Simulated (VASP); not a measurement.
# RbMnF3 (P4/mmm) in VASP: further runs, part 2 of 2

VASP 6.6.1.

## Step 3: Single point, PBEsol, collinear spin, ferromagnetic start (uniaxial strain along a: -1.5 %)

The input, INCAR:

```
ALGO = Normal
EDIFF = 1E-7
ENCUT = 520
GGA = PS
ISIF = 2
ISMEAR = 0
ISPIN = 2
LASPH = True
LCHARG = True
LELF = True
LMAXMIX = 4
LORBIT = 11
LREAL = False
LVHAR = True
LWAVE = False
MAGMOM = 0 4.58 0 0 0
NBANDS = 34
NELM = 150
PREC = Accurate
SIGMA = 0.02
```

The input, KPOINTS:

```
k-points
0
Gamma
  6 6 6
```

The input, POSCAR:

```
RbMnF3
1.0
    4.1599367436      0.0000000000      0.0000000000
    0.0000000000      4.2391233567      0.0000000000
    0.0000000000      0.0000000000      4.2391233567
Rb Mn F
1 1 3
Direct
    0.0000000000      0.0000000000      0.0000000000
    0.5000000000      0.5000000000      0.5000000000
    0.5000000000      0.0000000000      0.5000000000
    0.5000000000      0.5000000000      0.0000000000
    0.0000000000      0.5000000000      0.5000000000
```

Potentials or basis: VASP PAW PBE potentials, release 64 (Rb_sv, Mn_pv, F).

The run is started by

```console
> cat potpaw_PBE.64/Rb_sv/POTCAR potpaw_PBE.64/Mn_pv/POTCAR potpaw_PBE.64/F/POTCAR > POTCAR
> mpirun -np 1 vasp_std > vasp.out
```

OUTCAR:

```text
EDIFF = 1E-7
   ENCUT = 520
   GGA = PS
   ISIF = 2
   ISMEAR = 0
   ISPIN = 2
   LASPH = True
   LORBIT = 11
   LREAL = False
   NELM = 150
   PREC = Accurate

 ion  position               nearest neighbor table
   1  0.000  0.000  0.000-   3 2.97   4 2.97   3 2.97   4 2.97   3 2.97   4 2.97   3 2.97   4 2.97
                             5 3.00   5 3.00   5 3.00   5 3.00   2 3.65   2 3.65   2 3.65   2 3.65
   2  0.500  0.500  0.500-   5 2.08   5 2.08   3 2.12   4 2.12   3 2.12   4 2.12   1 3.65   1 3.65
                             1 3.65   1 3.65   1 3.65   1 3.65   1 3.65   1 3.65
   3  0.500  0.000  0.500-   2 2.12   2 2.12   1 2.97   1 2.97   1 2.97   1 2.97
   4  0.500  0.500  0.000-   2 2.12   2 2.12   1 2.97   1 2.97   1 2.97   1 2.97
   5  0.000  0.500  0.500-   2 2.08   2 2.08   1 3.00   1 3.00   1 3.00   1 3.00

  LATTYP: Found a simple tetragonal cell.
 ALAT       =     4.2391233567
 C/A-ratio  =     0.9813200498

  Lattice vectors:

 A1 = (   0.0000000000,   4.2391233567,   0.0000000000)
 A2 = (   0.0000000000,   0.0000000000,   4.2391233567)
 A3 = (   4.1599367436,   0.0000000000,   0.0000000000)

Analysis of symmetry for initial positions (statically):
=====================================================================
 Subroutine PRICEL returns:
 Original cell was already a primitive cell.

 Routine SETGRP: Setting up the symmetry group for a
 simple tetragonal supercell.

 Subroutine GETGRP returns: Found 16 space group operations
 (whereof 16 operations were pure point group operations)
 out of a pool of 16 trial point group operations.

The static configuration has the point symmetry D_4h.

Analysis of symmetry for dynamics (positions and initial velocities):
=====================================================================
 Subroutine PRICEL returns:
 Original cell was already a primitive cell.

 Routine SETGRP: Setting up the symmetry group for a
 simple tetragonal supercell.

 Subroutine GETGRP returns: Found 16 space group operations
 (whereof 16 operations were pure point group operations)
 out of a pool of 16 trial point group operations.

The dynamic configuration has the point symmetry D_4h.

Analysis of structural, dynamic, and magnetic symmetry:
=====================================================================
 Subroutine PRICEL returns:
 Original cell was already a primitive cell.

 Routine SETGRP: Setting up the symmetry group for a
 simple tetragonal supercell.

 Subroutine GETGRP returns: Found 16 space group operations
 (whereof 16 operations were pure point group operations)
 out of a pool of 16 trial point group operations.

The overall configuration has the point symmetry D_4h.

 Subroutine INISYM returns: Found 16 space group operations
 (whereof 16 operations are pure point group operations),
 and found     1 'primitive' translations

----------------------------------------------------------------------------------------

                                     Primitive cell

  volume of cell :      74.7548

  direct lattice vectors                    reciprocal lattice vectors
[... 94 lines left out ...]
   LREAL  =      F    real-space projection
   EDIFFG = 0.1E-05   stopping-criterion for IOM
   NSW    =      0    number of steps for IOM
   IBRION =     -1    ionic relax: 0-MD 1-quasi-New 2-CG
   NFREE  =      0    steps in history (QN), initial steepest desc. (CG)
   ISIF   =      2    stress and relaxation
   ISYM   =      2    0-nonsym 1-usesym 2-fastsym
   POTIM  = 0.5000    time-step for ionic-motion
   TEBEG  =    0.0;   TEEND  =   0.0 temperature during run
   PSTRESS=    0.0 pullay stress
   NELECT =      43.0000    total number of electrons
   NUPDOWN=      -1.0000    fix difference up-down
   EMIN   =  10.00;   EMAX   =-10.00  energy-range for DOS
   EFERMI =   0.00;   METHOD = LEGACY
   ISMEAR =     0;   SIGMA  =   0.02  broadening in eV -4-tet -1-fermi 0-gaus
   EFERMI_NEDOS =   21; number of points for ismear=-14 and -15
   IALGO  =     38    algorithm
   IMIX   =      4    mixing-type and parameters
     AMIX     =   0.40;   BMIX     =  1.00
     AMIX_MAG =   1.60;   BMIX_MAG =  1.00
  volume/ion in A,a.u.               =      14.95       100.89
  Fermi-wavevector in a.u.,A,eV,Ry     =   1.361501  2.572864 25.220924  1.853686
  Thomas-Fermi vector in A             =   2.488072
   LORBIT       =     11    0 simple, 1 ext, 2 COOP (PROOUT), +10 PAW based schemes
   GGA     = PS    functional components
   LHFCALC =     F    Hartree Fock is set to
   AEXX    =    0.0000 exact exchange contribution
   IVDW    =     0    specifies the selected vdW correction
   LEPSILON=     F    determine dielectric tensor
   LRPA    =     F    only Hartree local field effects (RPA)
 spin polarized calculation
 Gauss-broadening in eV      SIGMA  =   0.02
  energy-cutoff  :      520.00
  volume of cell :       74.75
 maximum number of plane-waves:      2032
 NGX is ok and might be reduce to    32
   NGX = 15   NGY = 15   NGZ = 15

 number of electron      42.9999966 magnetization       5.0000018

 Free energy of the ion-electron system (eV)
  ---------------------------------------------------
  ext. energy  EPLUGINS =         0.00000000
  ---------------------------------------------------
  free energy    TOTEN  =       -29.14852220 eV

  energy without entropy =      -29.14852220  energy(sigma->0) =      -29.14852220

 E-fermi :   3.4310     XC(G=0):  -9.9110

 val. band max:        3.2178134164   @ k =   0.5000   0.5000   0.5000
 cond. band min:       4.5205986045   @ k =   0.0000   0.0000   0.0000
 fundamental gap:      1.3027851881
 Fermi energy:         3.4310118911

 spin component 1

 k-point     1 :       0.0000    0.0000    0.0000
  band No.  band energies     occupation
      1     -47.0237      1.00000
      2     -47.0237      1.00000
      3     -47.0122      1.00000
      4     -23.7277      1.00000
      5     -21.2205      1.00000
      6     -20.8720      1.00000
[... 853 lines left out ...]
     32      13.1573      0.00000
     33      13.4244      0.00000

 [... further k-points ...]

 spin component 2

 k-point     1 :       0.0000    0.0000    0.0000
  band No.  band energies     occupation
      1     -42.1426      1.00000
      2     -42.1426      1.00000
      3     -42.1293      1.00000
      4     -23.7229      1.00000
      5     -21.0587      1.00000
      6     -20.7170      1.00000
[... 853 lines left out ...]
     32      13.3563      0.00000
     33      13.8573      0.00000

 [... further k-points ...]

 [bands above 33 left out]

------------------------ aborting loop because EDIFF is reached ----------------------------------------

  FORCE on cell =-STRESS in cart. coord.  units (eV):
  Direction    XX          YY          ZZ          XY          YZ          ZX
  --------------------------------------------------------------------------------------
  -------------------------------------------------------------------------------------
  Total        0.7253207      0.0437046      0.0437046      0.0000000      0.0000000     -0.0000000
  in kB       15.5453972      0.9366968      0.9366968      0.0000000      0.0000000     -0.0000000
  external PRESSURE =       5.8062636 kB  Pullay stress =       0.0000000 kB

 VOLUME and BASIS-vectors are now :
 -----------------------------------------------------------------------------
  energy-cutoff  :      520.00
  volume of cell :       74.75
      direct lattice vectors                 reciprocal lattice vectors
     4.159936744  0.000000000  0.000000000     0.240388271  0.000000000  0.000000000
     0.000000000  4.239123357  0.000000000     0.000000000  0.235897830  0.000000000
     0.000000000  0.000000000  4.239123357     0.000000000  0.000000000  0.235897830

 POSITION                                       TOTAL-FORCE (eV/Angst)
 -----------------------------------------------------------------------------------
      0.00000      0.00000      0.00000         0.000000      0.000000      0.000000
      2.07997      2.11956      2.11956         0.000000      0.000000      0.000000
      2.07997      0.00000      2.11956         0.000000      0.000000      0.000000
      2.07997      2.11956      0.00000         0.000000      0.000000      0.000000
      0.00000      2.11956      2.11956         0.000000      0.000000      0.000000
 -----------------------------------------------------------------------------------
    total drift:                                0.000000     -0.000000     -0.000000

  FREE ENERGIE OF THE ION-ELECTRON SYSTEM (eV)
  ---------------------------------------------------
  free  energy   TOTEN  =       -29.1485221961 eV

  energy  without entropy=      -29.1485221961  energy(sigma->0) =      -29.14852220

 total charge

# of ion       s       p       d       tot
------------------------------------------
    1        1.935   5.359   0.024   7.318
    2        0.177   6.163   4.964  11.304
    3        1.731   4.347   0.000   6.078
    4        1.731   4.347   0.000   6.078
    5        1.731   4.353   0.000   6.084
--------------------------------------------------
tot          7.306  24.568   4.988  36.861

 magnetization (x)

# of ion       s       p       d       tot
------------------------------------------
    1       -0.000   0.000   0.000   0.001
    2        0.027   0.025   4.511   4.563
    3        0.006   0.059   0.000   0.065
    4        0.006   0.059   0.000   0.065
    5        0.006   0.061   0.000   0.068
--------------------------------------------------
tot          0.046   0.204   4.512   4.762
```

OSZICAR:

```text
N       E                     dE             d eps       ncg     rms          rms(c)
DAV:   1     0.419974561193E+03    0.41997E+03   -0.23209E+04  5440   0.132E+03
DAV:   2    -0.137677532022E+01   -0.42135E+03   -0.39791E+03  6052   0.372E+02
DAV:   3    -0.311357857286E+02   -0.29759E+02   -0.29469E+02  6488   0.107E+02
DAV:   4    -0.317399972159E+02   -0.60421E+00   -0.60297E+00  7140   0.143E+01
DAV:   5    -0.317472567029E+02   -0.72595E-02   -0.72566E-02  6436   0.148E+00    0.153E+01
DAV:   6    -0.291388957323E+02    0.26084E+01   -0.90644E+00  6242   0.257E+01    0.125E+01
DAV:   7    -0.291589381918E+02   -0.20042E-01   -0.89646E-01  5796   0.649E+00    0.838E+00
DAV:   8    -0.291305026501E+02    0.28436E-01   -0.11659E-01  6306   0.268E+00    0.371E+00
DAV:   9    -0.291465327807E+02   -0.16030E-01   -0.23954E-02  6206   0.151E+00    0.547E-01
DAV:  10    -0.291480849494E+02   -0.15522E-02   -0.53153E-03  6018   0.434E-01    0.132E-01
DAV:  11    -0.291483611854E+02   -0.27624E-03   -0.28174E-04  5964   0.115E-01    0.670E-02
DAV:  12    -0.291485053957E+02   -0.14421E-03   -0.13207E-04  6240   0.711E-02    0.227E-02
DAV:  13    -0.291485201153E+02   -0.14720E-04   -0.10208E-05  6184   0.258E-02    0.112E-02
DAV:  14    -0.291485215561E+02   -0.14408E-05   -0.24946E-06  6044   0.107E-02    0.411E-03
DAV:  15    -0.291485221379E+02   -0.58186E-06   -0.80454E-07  6294   0.615E-03    0.149E-03
DAV:  16    -0.291485221961E+02   -0.58182E-07   -0.85785E-08  4418   0.207E-03
   1 F= -.29148522E+02 E0= -.29148522E+02  d E =-.116510E-53  mag=     5.0000
```

Run time: 72 s. Hardware: 1 thread of AMD EPYC 9R45 (Zen 5), shared host; peak memory 0.27 GiB.

Results:

* Free energy: -29.1485 eV
* Pressure: 0.6 GPa
* Band gap on the k mesh: 1.30 eV (least direct gap 1.94 eV)
* Net moment: 5.00 μB per cell
* Site moments: Rb +0.00; Mn +4.56; F +0.07 μB
* Valence electrons inside the program's atomic spheres: Rb 7.32; Mn 11.30; F 6.08

Stress tensor (GPa, compression positive):
```
1.55 0.00 0.00
0.00 0.09 0.00
0.00 0.00 0.09
```

Levels at points of the mesh, in eV from the valence-band top:
Spin up:
```
           k point  band 20  band 21  band 22  band 23  band 24  band 25  band 26  band 27  band 28  band 29
(0.00, 0.00, 0.00)    -2.83    -2.82    -2.82    -2.21    -2.15     1.30     4.79     4.87     7.72     7.73
(0.50, 0.00, 0.00)    -2.81    -2.20    -2.18    -2.18    -1.14     4.54     4.55     5.89     7.41     7.41
(0.00, 0.50, 0.00)    -2.80    -2.26    -2.25    -2.16    -1.19     4.41     4.47     5.76     7.34     7.56
(0.50, 0.50, 0.00)    -2.25    -2.18    -1.92    -1.81    -0.04     4.96     6.36     6.95     7.00     7.99
(0.00, 0.50, 0.50)    -2.25    -2.25    -1.97    -1.73    -0.16     4.88     6.27     6.90     6.90     8.18
(0.50, 0.50, 0.50)    -1.95    -1.90    -1.90    -0.16     0.00     4.73     4.73     4.74     7.81     8.76
```
Spin down:
| k point | band 15 | band 16 | band 17 | band 18 | band 19 | band 20 | band 21 | band 22 | band 23 | band 24 |
| --- | --- | --- | --- | --- | --- | --- | --- | --- | --- | --- |
| (0.00, 0.00, 0.00) | -5.25 | -5.18 | -4.94 | -4.94 | -4.93 | 1.39 | 1.41 | 1.41 | 1.97 | 2.18 |
| (0.50, 0.00, 0.00) | -5.53 | -5.53 | -5.40 | -5.16 | -5.16 | 1.48 | 1.98 | 1.98 | 2.22 | 2.77 |
| (0.00, 0.50, 0.00) | -5.43 | -5.38 | -5.37 | -5.21 | -5.18 | 1.48 | 1.92 | 1.92 | 2.26 | 2.78 |
| (0.50, 0.50, 0.00) | -5.77 | -5.64 | -5.22 | -5.22 | -4.74 | 1.90 | 1.96 | 2.29 | 2.38 | 3.86 |
| (0.00, 0.50, 0.50) | -5.62 | -5.62 | -5.37 | -5.37 | -4.73 | 1.90 | 1.90 | 2.24 | 2.48 | 3.75 |
| (0.50, 0.50, 0.50) | -5.95 | -5.82 | -4.72 | -4.72 | -4.71 | 2.26 | 2.31 | 2.31 | 3.75 | 3.90 |

Caveat: the cell differs from its parent crystal (uniaxial strain along a: -1.5 %); the PAW data sets were made with another functional, which shifts forces and pressure a little; a cell with one magnetic atom can't hold antiferromagnetic order, which such compounds often take. A k mesh can miss the band edges.

## Step 4: Single point, PBEsol, collinear spin, ferromagnetic start (uniaxial strain along a: -1.5 %, then relaxed in part)

The input, INCAR:

```
ALGO = Normal
EDIFF = 1E-6
ENCUT = 520
GGA = PS
ISIF = 2
ISMEAR = 0
ISPIN = 2
LASPH = T
LCHARG = F
LMAXMIX = 4
LORBIT = 11
LREAL = F
LWAVE = F
MAGMOM = 0 4.58 0 0 0
NBANDS = 34
NELM = 150
PREC = Accurate
SIGMA = 0.02
```

KPOINTS is that of step 3.

Edit POSCAR of step 3 so:

```diff
@@ -3,4 +3,4 @@
     4.1599367436      0.0000000000      0.0000000000
-    0.0000000000      4.2391233567      0.0000000000
-    0.0000000000      0.0000000000      4.2391233567
+    0.0000000000      4.2407033636      0.0000000000
+    0.0000000000      0.0000000000      4.2407033636
 Rb Mn F
```

The run is started by

```console
> cat potpaw_PBE.64/Rb_sv/POTCAR potpaw_PBE.64/Mn_pv/POTCAR potpaw_PBE.64/F/POTCAR > POTCAR
> mpirun -np 1 vasp_std > vasp.out
```

It took 66 s on 1 thread of AMD EPYC 9R45 (Zen 5), shared host; peak memory 0.27 GiB.

It converged, with:

```
Free energy                                           : -29.1486 eV
Pressure                                              : 0.5 GPa
Band gap on the k mesh                                : 1.30 eV (least direct gap 1.94 eV)
Net moment                                            : 5.00 μB per cell
Site moments                                          : Rb +0.00; Mn +4.56; F +0.07 μB
Valence electrons inside the program's atomic spheres : Rb 7.32; Mn 11.30; F 6.08
```

Stress tensor (GPa, compression positive):
```
1.51 0.00 0.00
0.00 0.03 0.00
0.00 0.00 0.03
```

Levels at points of the mesh, in eV from the valence-band top:
Spin up:
| k point | band 22 | band 23 | band 24 | band 25 | band 26 | band 27 |
| --- | --- | --- | --- | --- | --- | --- |
| (0.00, 0.00, 0.00) | -2.82 | -2.21 | -2.14 | 1.30 | 4.79 | 4.88 |
| (0.50, 0.00, 0.00) | -2.18 | -2.18 | -1.14 | 4.54 | 4.55 | 5.90 |
| (0.00, 0.50, 0.00) | -2.25 | -2.16 | -1.19 | 4.40 | 4.47 | 5.76 |
| (0.50, 0.50, 0.00) | -1.92 | -1.81 | -0.04 | 4.96 | 6.36 | 6.95 |
| (0.00, 0.50, 0.50) | -1.97 | -1.73 | -0.17 | 4.88 | 6.27 | 6.90 |
| (0.50, 0.50, 0.50) | -1.90 | -0.17 | 0.00 | 4.73 | 4.73 | 4.74 |
Spin down:
| k point | band 15 | band 16 | band 17 | band 18 | band 19 | band 20 | band 21 | band 22 | band 23 | band 24 |
| --- | --- | --- | --- | --- | --- | --- | --- | --- | --- | --- |
| (0.00, 0.00, 0.00) | -5.25 | -5.18 | -4.94 | -4.94 | -4.93 | 1.40 | 1.41 | 1.41 | 1.97 | 2.17 |
| (0.50, 0.00, 0.00) | -5.53 | -5.53 | -5.40 | -5.16 | -5.16 | 1.48 | 1.98 | 1.98 | 2.22 | 2.77 |
| (0.00, 0.50, 0.00) | -5.43 | -5.37 | -5.37 | -5.20 | -5.17 | 1.48 | 1.92 | 1.92 | 2.26 | 2.78 |
| (0.50, 0.50, 0.00) | -5.76 | -5.63 | -5.22 | -5.22 | -4.74 | 1.90 | 1.96 | 2.29 | 2.38 | 3.86 |
| (0.00, 0.50, 0.50) | -5.61 | -5.61 | -5.36 | -5.36 | -4.72 | 1.90 | 1.90 | 2.24 | 2.48 | 3.75 |
| (0.50, 0.50, 0.50) | -5.95 | -5.81 | -4.72 | -4.72 | -4.70 | 2.26 | 2.31 | 2.31 | 3.75 | 3.90 |

Caveat: the cell differs from its parent crystal (uniaxial strain along a: -1.5 %, then relaxed in part); the PAW data sets were made with another functional, which shifts forces and pressure a little; a cell with one magnetic atom can't hold antiferromagnetic order, which such compounds often take.

## Step 5: Overview

| cell | gap on the mesh (eV) | pressure (GPa) | moment (μB) |
| --- | --- | --- | --- |
| a = 4.097, b = 4.261, c = 4.261 Å, 5 atoms | 1.22 | 1.1 | 5.00 |
| a = 4.160, b = 4.239, c = 4.239 Å, 5 atoms | 1.30 | 0.6 | 5.00 |
| a = 4.160, b = 4.241, c = 4.241 Å, 5 atoms | 1.30 | 0.5 | 5.00 |

Alike in all rows: task single point; level PBEsol; potentials or basis VASP PAW PBE potentials, release 64 (Rb_sv, Mn_pv, F); spin collinear, ferromagnetic start; k mesh 6 × 6 × 6; cutoff (eV) 520; smearing gaussian 0.02 eV.

Caveats: the PAW data sets were made with another functional, which shifts forces and pressure a little; a cell with one magnetic atom can't hold antiferromagnetic order, which such compounds often take.

Absolute energies hang on the potentials; compare differences alone.
